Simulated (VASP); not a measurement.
# ScZn (P1) in VASP: further runs

Runs on ScZn. Level: PBEsol. Tasks: single point, molecular dynamics.

Everything below comes from runs of VASP 6.6.1. Logs are shortened: lines on timing, memory, paths and dates and some standing lists are left out, and cuts for length are marked.

**1. The crystal as given**

The typed cell holds 4 atoms: a = 6.668 Å, b = 3.334 Å, c = 3.334 Å, α = 90.00°, β = 90.00°, γ = 90.00°.

The cell comes from a database or a generator and needn't be the stable form of this composition.

**2. Single point, PBEsol**

INCAR

```
SYSTEM = ScZn
ALGO = Normal
EDIFF = 1E-7
ENCUT = 520
GGA = PS
ISIF = 2
ISMEAR = -1
LASPH = .True.
LCHARG = .True.
LELF = .True.
LREAL = .False.
LVHAR = .True.
LWAVE = .False.
NBANDS = 31
NELM = 100
PREC = Accurate
SIGMA = 0.08
```

KPOINTS

```
k-points
0
Gamma
  3 6 6
  0 0 0
```

POSCAR

```
ScZn
1.0
    6.6680373800      0.0000000000      0.0000000000
    0.0000000000      3.3340186900      0.0000000000
    0.0000000000      0.0000000000      3.3340186900
Sc Zn
2 2
Direct
    0.0003549770     -0.0120632197      0.0201303611
    0.5018307201     -0.0029777877     -0.0049330857
    0.2513678170      0.5039023941      0.4958520493
    0.7471292850      0.5064401724      0.4936981922
```

Potentials or basis: VASP PAW PBE potentials, release 64 (Sc_sv, Zn).

Launch:

```
cat potpaw_PBE.64/Sc_sv/POTCAR potpaw_PBE.64/Zn/POTCAR > POTCAR
mpirun -np 1 vasp_std > vasp.out
```

OUTCAR:

```text
SYSTEM = ScZn
   EDIFF = 1E-7
   ENCUT = 520
   GGA = PS
   ISIF = 2
   ISMEAR = -1
   LASPH = .True.
   LREAL = .False.
   NELM = 100
   PREC = Accurate

 ion  position               nearest neighbor table
   1  0.000  0.988  0.020-   4 2.81   3 2.81   3 2.88   4 2.89   3 2.91   4 2.92   3 2.97   4 2.99
                             2 3.33   2 3.35
   2  0.502  0.997  0.995-   4 2.85   4 2.85   3 2.87   3 2.88   4 2.89   4 2.89   3 2.90   3 2.90
                             1 3.33   1 3.35
   3  0.251  0.504  0.496-   1 2.81   2 2.87   1 2.88   2 2.88   2 2.90   2 2.90   1 2.91   1 2.97

   4  0.747  0.506  0.494-   1 2.81   2 2.85   2 2.85   2 2.89   1 2.89   2 2.89   1 2.92   1 2.99

  LATTYP: Found a simple tetragonal cell.
 ALAT       =     3.3340186900
 C/A-ratio  =     2.0000000000

  Lattice vectors:

 A1 = (   0.0000000000,   3.3340186900,   0.0000000000)
 A2 = (   0.0000000000,   0.0000000000,   3.3340186900)
 A3 = (   6.6680373800,   0.0000000000,   0.0000000000)

Analysis of symmetry for initial positions (statically):
=====================================================================
 Subroutine PRICEL returns:
 Original cell was already a primitive cell.

 Routine SETGRP: Setting up the symmetry group for a
 simple tetragonal supercell.

 Subroutine GETGRP returns: Found  1 space group operations
 (whereof  1 operations were pure point group operations)
 out of a pool of 16 trial point group operations.

The static configuration has the point symmetry C_1 .

Analysis of symmetry for dynamics (positions and initial velocities):
=====================================================================
 Subroutine PRICEL returns:
 Original cell was already a primitive cell.

 Routine SETGRP: Setting up the symmetry group for a
 simple tetragonal supercell.

 Subroutine GETGRP returns: Found  1 space group operations
 (whereof  1 operations were pure point group operations)
 out of a pool of 16 trial point group operations.

The dynamic configuration has the point symmetry C_1 .

 Subroutine INISYM returns: Found  1 space group operations
 (whereof  1 operations are pure point group operations),
 and found     1 'primitive' translations

----------------------------------------------------------------------------------------

                                     Primitive cell

  volume of cell :      74.1198

  direct lattice vectors                    reciprocal lattice vectors
     6.668037380  0.000000000  0.000000000     0.149969165  0.000000000  0.000000000
     0.000000000  3.334018690  0.000000000     0.000000000  0.299938331  0.000000000
     0.000000000  0.000000000  3.334018690     0.000000000  0.000000000  0.299938331

  length of vectors
     6.668037380  3.334018690  3.334018690     0.149969165  0.299938331  0.299938331

  position of ions in fractional coordinates (direct lattice)
     0.000354977  0.987936780  0.020130361
     0.501830720  0.997022212  0.995066914
     0.251367817  0.503902394  0.495852049
     0.747129285  0.506440172  0.493698192

  ion indices of the primitive-cell ions
   primitive index   ion index
                 1           1
                 2           2
                 3           3
                 4           4

----------------------------------------------------------------------------------------

 KPOINTS: k-points

Automatic generation of k-mesh.
 Grid dimensions read from file:
 generate k-points for:    3    6    6

 Generating k-lattice:

  Cartesian coordinates                     Fractional coordinates (reciprocal lattice)
     0.049989722  0.000000000  0.000000000     0.333333333  0.000000000  0.000000000
     0.000000000  0.049989722  0.000000000     0.000000000  0.166666667  0.000000000
     0.000000000  0.000000000  0.049989722     0.000000000  0.000000000  0.166666667

  Length of vectors
     0.049989722  0.049989722  0.049989722

  Shift w.r.t. Gamma in fractional coordinates (k-lattice)
     0.000000000  0.000000000  0.000000000

 Subroutine IBZKPT returns following result:
 ===========================================

 Found     56 irreducible k-points:

 Following reciprocal coordinates:
            Coordinates               Weight
  0.000000  0.000000  0.000000      1.000000
  0.333333  0.000000  0.000000      2.000000
  0.000000  0.166667  0.000000      2.000000
  0.000000  0.000000  0.166667      2.000000
  0.333333  0.166667  0.000000      2.000000
  0.333333  0.000000  0.166667      2.000000
[... 16 lines left out ...]
  0.333333 -0.166667 -0.166667      2.000000
  0.333333  0.166667 -0.166667      2.000000
 [... further k-points ...]
   k-points           NKPTS =     56   k-points in BZ     NKDIM =     56   number of bands    NBANDS=     31
   number of dos      NEDOS =    301   number of ions     NIONS =      4
   total plane-waves  NPLWV =  39200
   dimension x,y,z NGX =    50 NGY =   28 NGZ =   28
   dimension x,y,z NGXF=   100 NGYF=   56 NGZF=   56
   ions per type =               2   2
   NGX,Y,Z   is equivalent  to a cutoff of  12.47, 13.96, 13.96 a.u.
   NGXF,Y,Z  is equivalent  to a cutoff of  24.93, 27.92, 27.92 a.u.
 SYSTEM =  ScZn
   PREC   = accura    normal or accurate (medium, high low for compatibility)
   ISTART =      0    job   : 0-new  1-cont  2-samecut
   ICHARG =      2    charge: 1-file 2-atom 10-const
   ISPIN  =      1    spin polarized calculation?
   LNONCOLLINEAR =      F non collinear calculations
   LSORBIT =      F    spin-orbit coupling
   LASPH  =      T    aspherical Exc in radial PAW
   ENCUT  =  520.0 eV  38.22 Ry    6.18 a.u.  12.40  6.20  6.20*2*pi/ulx,y,z
   NELM   =    100;   NELMIN=  2; NELMDL= -5     # of ELM steps
   EDIFF  = 0.1E-06   stopping-criterion for ELM
   LREAL  =      F    real-space projection
   EDIFFG = 0.1E-05   stopping-criterion for IOM
   NSW    =      0    number of steps for IOM
   IBRION =     -1    ionic relax: 0-MD 1-quasi-New 2-CG
   NFREE  =      0    steps in history (QN), initial steepest desc. (CG)
   ISIF   =      2    stress and relaxation
   ISYM   =      2    0-nonsym 1-usesym 2-fastsym
   POTIM  = 0.5000    time-step for ionic-motion
   TEBEG  =    0.0;   TEEND  =   0.0 temperature during run
   PSTRESS=    0.0 pullay stress
   NELECT =      46.0000    total number of electrons
   NUPDOWN=      -1.0000    fix difference up-down
   EMIN   =  10.00;   EMAX   =-10.00  energy-range for DOS
   EFERMI =   0.00;   METHOD = LEGACY
   ISMEAR =    -1;   SIGMA  =   0.08  broadening in eV -4-tet -1-fermi 0-gaus
   EFERMI_NEDOS =   21; number of points for ismear=-14 and -15
   IALGO  =     38    algorithm
   IMIX   =      4    mixing-type and parameters
     AMIX     =   0.40;   BMIX     =  1.00
     AMIX_MAG =   1.60;   BMIX_MAG =  1.00
  volume/ion in A,a.u.               =      18.53       125.05
  Fermi-wavevector in a.u.,A,eV,Ry     =   1.396420  2.638851 26.531211  1.949989
  Thomas-Fermi vector in A             =   2.519776
   LORBIT       =      0    0 simple, 1 ext, 2 COOP (PROOUT), +10 PAW based schemes
   GGA     = PS    functional components
   LHFCALC =     F    Hartree Fock is set to
   AEXX    =    0.0000 exact exchange contribution
   IVDW    =     0    specifies the selected vdW correction
   LEPSILON=     F    determine dielectric tensor
   LRPA    =     F    only Hartree local field effects (RPA)
 non-spin polarized calculation
  energy-cutoff  :      520.00
  volume of cell :       74.12
 maximum number of plane-waves:      2041
 NGX is ok and might be reduce to    50
   NGX = 25   NGY = 13   NGZ = 13

 number of electron      46.0000010 magnetization

 Free energy of the ion-electron system (eV)
  ---------------------------------------------------
  ext. energy  EPLUGINS =         0.00000000
  ---------------------------------------------------
  free energy    TOTEN  =       -17.95726673 eV

  energy without entropy =      -17.87930910  energy(sigma->0) =      -17.91828791

 E-fermi :   3.6285     XC(G=0): -10.9972

 val. band max:        3.6157706982   @ k =   0.0000   0.1667   0.1667
 cond. band min:       3.6417260011   @ k =   0.3333   0.1667  -0.1667
 fundamental gap:      0.0259553029
 Fermi energy:         3.6285107692

 k-point     1 :       0.0000    0.0000    0.0000
  band No.  band energies     occupation
      1     -45.8071      2.00000
      2     -45.7806      2.00000
      3     -24.6290      2.00000
      4     -24.4429      2.00000
      5     -24.4414      2.00000
      6     -24.4383      2.00000
[... 23 lines left out ...]
     30       6.6037      0.00000
     31       7.5513      0.00000

 k-point     2 :       0.3333    0.0000    0.0000
  band No.  band energies     occupation
      1     -45.8050      2.00000
      2     -45.7827      2.00000
      3     -24.5826      2.00000
      4     -24.4860      2.00000
      5     -24.4409      2.00000
      6     -24.4392      2.00000
[... 23 lines left out ...]
     30       6.5973      0.00000
     31       7.2684      0.00000

 k-point     3 :       0.0000    0.1667    0.0000
  band No.  band energies     occupation
      1     -45.8030      2.00000
      2     -45.7766      2.00000
      3     -24.6219      2.00000
      4     -24.4895      2.00000
      5     -24.4626      2.00000
      6     -24.4383      2.00000
[... 23 lines left out ...]
     30       6.5727      0.00000
     31       7.5322      0.00000

 k-point     4 :       0.0000    0.0000    0.1667
  band No.  band energies     occupation
      1     -45.8030      2.00000
      2     -45.7766      2.00000
      3     -24.6219      2.00000
      4     -24.4900      2.00000
      5     -24.4629      2.00000
      6     -24.4378      2.00000
[... 635 lines left out ...]
     30       5.9272      0.00000
     31       7.8728      0.00000

 k-point    23 :       0.3333   -0.1667   -0.1667
  band No.  band energies     occupation
      1     -45.7970      2.00000
      2     -45.7747      2.00000
      3     -24.5703      2.00000
      4     -24.4846      2.00000
      5     -24.4811      2.00000
      6     -24.4755      2.00000
[... 23 lines left out ...]
     30       5.9267      0.00000
     31       7.8735      0.00000

 k-point    24 :       0.3333    0.1667   -0.1667
  band No.  band energies     occupation
      1     -45.7970      2.00000
      2     -45.7747      2.00000
      3     -24.5703      2.00000
      4     -24.4859      2.00000
      5     -24.4795      2.00000
      6     -24.4758      2.00000
[... 23 lines left out ...]
     30       5.9263      0.00000
     31       7.8716      0.00000

 [... further k-points ...]
[... 5 lines left out ...]
  --------------------------------------------------------------------------------------
  -------------------------------------------------------------------------------------
  Total       -0.9485118     -0.9500721     -0.9645514     -0.0114398     -0.0569503      0.0093510
  in kB      -20.5030864    -20.5368134    -20.8497994     -0.2472832     -1.2310404      0.2021314
  external PRESSURE =     -20.6298998 kB  Pullay stress =       0.0000000 kB

 VOLUME and BASIS-vectors are now :
 -----------------------------------------------------------------------------
  energy-cutoff  :      520.00
  volume of cell :       74.12
      direct lattice vectors                 reciprocal lattice vectors
     6.668037380  0.000000000  0.000000000     0.149969165  0.000000000  0.000000000
     0.000000000  3.334018690  0.000000000     0.000000000  0.299938331  0.000000000
     0.000000000  0.000000000  3.334018690     0.000000000  0.000000000  0.299938331

 POSITION                                       TOTAL-FORCE (eV/Angst)
 -----------------------------------------------------------------------------------
      0.00237      3.29380      0.06712        -0.003808      0.215304     -0.331257
      3.34623      3.32409      3.31757        -0.081873      0.087858      0.032858
      1.67613      1.68002      1.65318         0.015145     -0.133830      0.137065
      4.98189      1.68848      1.64600         0.070536     -0.169332      0.161335
 -----------------------------------------------------------------------------------
    total drift:                               -0.000344      0.000151     -0.000233

  FREE ENERGIE OF THE ION-ELECTRON SYSTEM (eV)
  ---------------------------------------------------
  free  energy   TOTEN  =       -17.9572667289 eV

  energy  without entropy=      -17.8793090978  energy(sigma->0) =      -17.91828791
```

It took 98 s on 1 thread of AMD EPYC 9R45 (Zen 5), shared host; peak memory 0.23 GiB.

Results:

```
Free energy            : -17.9573 eV
Pressure               : -2.1 GPa
Largest force          : 0.395 eV/Å
Band gap on the k mesh : none (metal or under the smearing width)
```

Forces on the atoms (eV/Å):
```
Sc  -0.004  0.215 -0.331
Sc  -0.082  0.088  0.033
Zn   0.015 -0.134  0.137
Zn   0.071 -0.169  0.161
```

Stress tensor (GPa, compression positive):
```
-2.05 -0.02  0.02
-0.02 -2.05 -0.12
 0.02 -0.12 -2.08
```

Levels at points of the mesh, in eV from the Fermi level:
| k point | band 19 | band 20 | band 21 | band 22 | band 23 | band 24 | band 25 | band 26 | band 27 | band 28 |
| --- | --- | --- | --- | --- | --- | --- | --- | --- | --- | --- |
| (0.00, 0.00, 0.00) | -6.85 | -4.44 | -3.66 | 0.06 | 0.07 | 0.35 | 1.21 | 1.22 | 2.94 | 2.94 |
| (0.00, 0.50, 0.00) | -4.44 | -3.66 | -3.59 | -0.62 | -0.61 | 0.23 | 0.36 | 1.21 | 1.22 | 2.13 |
| (0.00, 0.00, 0.50) | -4.45 | -3.66 | -3.59 | -0.62 | -0.62 | 0.23 | 0.36 | 1.22 | 1.22 | 2.13 |
| (0.00, 0.50, 0.50) | -3.59 | -1.72 | -1.72 | -1.72 | -0.62 | -0.61 | 0.24 | 0.77 | 2.12 | 2.16 |

Caveat: the PAW data sets were made with another functional, which shifts forces and pressure a little.

**3. Single point, PBEsol**

INCAR

```
SYSTEM = ScZn
ALGO = Normal ; EDIFF = 1E-7
ENCUT = 520 ; GGA = PS
ISIF = 2 ; ISMEAR = -1
LASPH = .True. ; LCHARG = .True.
LELF = .True. ; LREAL = .False.
LVHAR = .True. ; LWAVE = .False.
NBANDS = 31 ; NELM = 100
PREC = Accurate ; SIGMA = 0.08
```

KPOINTS is that of step 2.

POSCAR

```
ScZn
1.0
    6.6680373800      0.0000000000      0.0000000000
    0.0000000000      3.3340186900      0.0000000000
    0.0000000000      0.0000000000      3.3340186900
Sc Zn
2 2
Direct
    0.0006879086     -0.0214773841      0.0361953580
    0.5031607966     -0.0048823961     -0.0094480574
    0.2528115702      0.5066768237      0.4928562653
    0.7445420169      0.5114485426      0.4887522091
```

Potentials or basis: VASP PAW PBE potentials, release 64 (Sc_sv, Zn).

Launch:

```
cat potpaw_PBE.64/Sc_sv/POTCAR potpaw_PBE.64/Zn/POTCAR > POTCAR
mpirun -np 1 vasp_std > vasp.out
```

It took 94 s on 1 thread of AMD EPYC 9R45 (Zen 5), shared host; peak memory 0.23 GiB.

The run converged. Its results:

| Item | Value |
| --- | --- |
| Free energy | -17.9084 eV |
| Pressure | -1.8 GPa |
| Largest force | 0.700 eV/Å |
| Band gap on the k mesh | none (metal or under the smearing width) |

Forces in eV/Å, atoms in the order of the input:
```
Sc  -0.005  0.385 -0.585
Sc  -0.143  0.155  0.068
Zn   0.046 -0.236  0.238
Zn   0.101 -0.304  0.279
```

Stress tensor (GPa, compression positive):
```
-1.75 -0.07  0.06
-0.07 -1.76 -0.37
 0.06 -0.37 -1.86
```

Levels at points of the mesh, in eV from the Fermi level:
| k point | band 20 | band 21 | band 22 | band 23 | band 24 | band 25 | band 26 | band 27 |
| --- | --- | --- | --- | --- | --- | --- | --- | --- |
| (0.00, 0.00, 0.00) | -4.44 | -3.65 | 0.06 | 0.08 | 0.35 | 1.22 | 1.25 | 2.91 |
| (0.00, 0.50, 0.00) | -3.65 | -3.59 | -0.63 | -0.61 | 0.24 | 0.38 | 1.21 | 1.24 |
| (0.00, 0.00, 0.50) | -3.65 | -3.58 | -0.64 | -0.63 | 0.25 | 0.39 | 1.23 | 1.23 |
| (0.00, 0.50, 0.50) | -1.73 | -1.71 | -1.71 | -0.63 | -0.60 | 0.27 | 0.72 | 2.11 |

Caveat: the PAW data sets were made with another functional, which shifts forces and pressure a little.

[end of part 1 of 3]
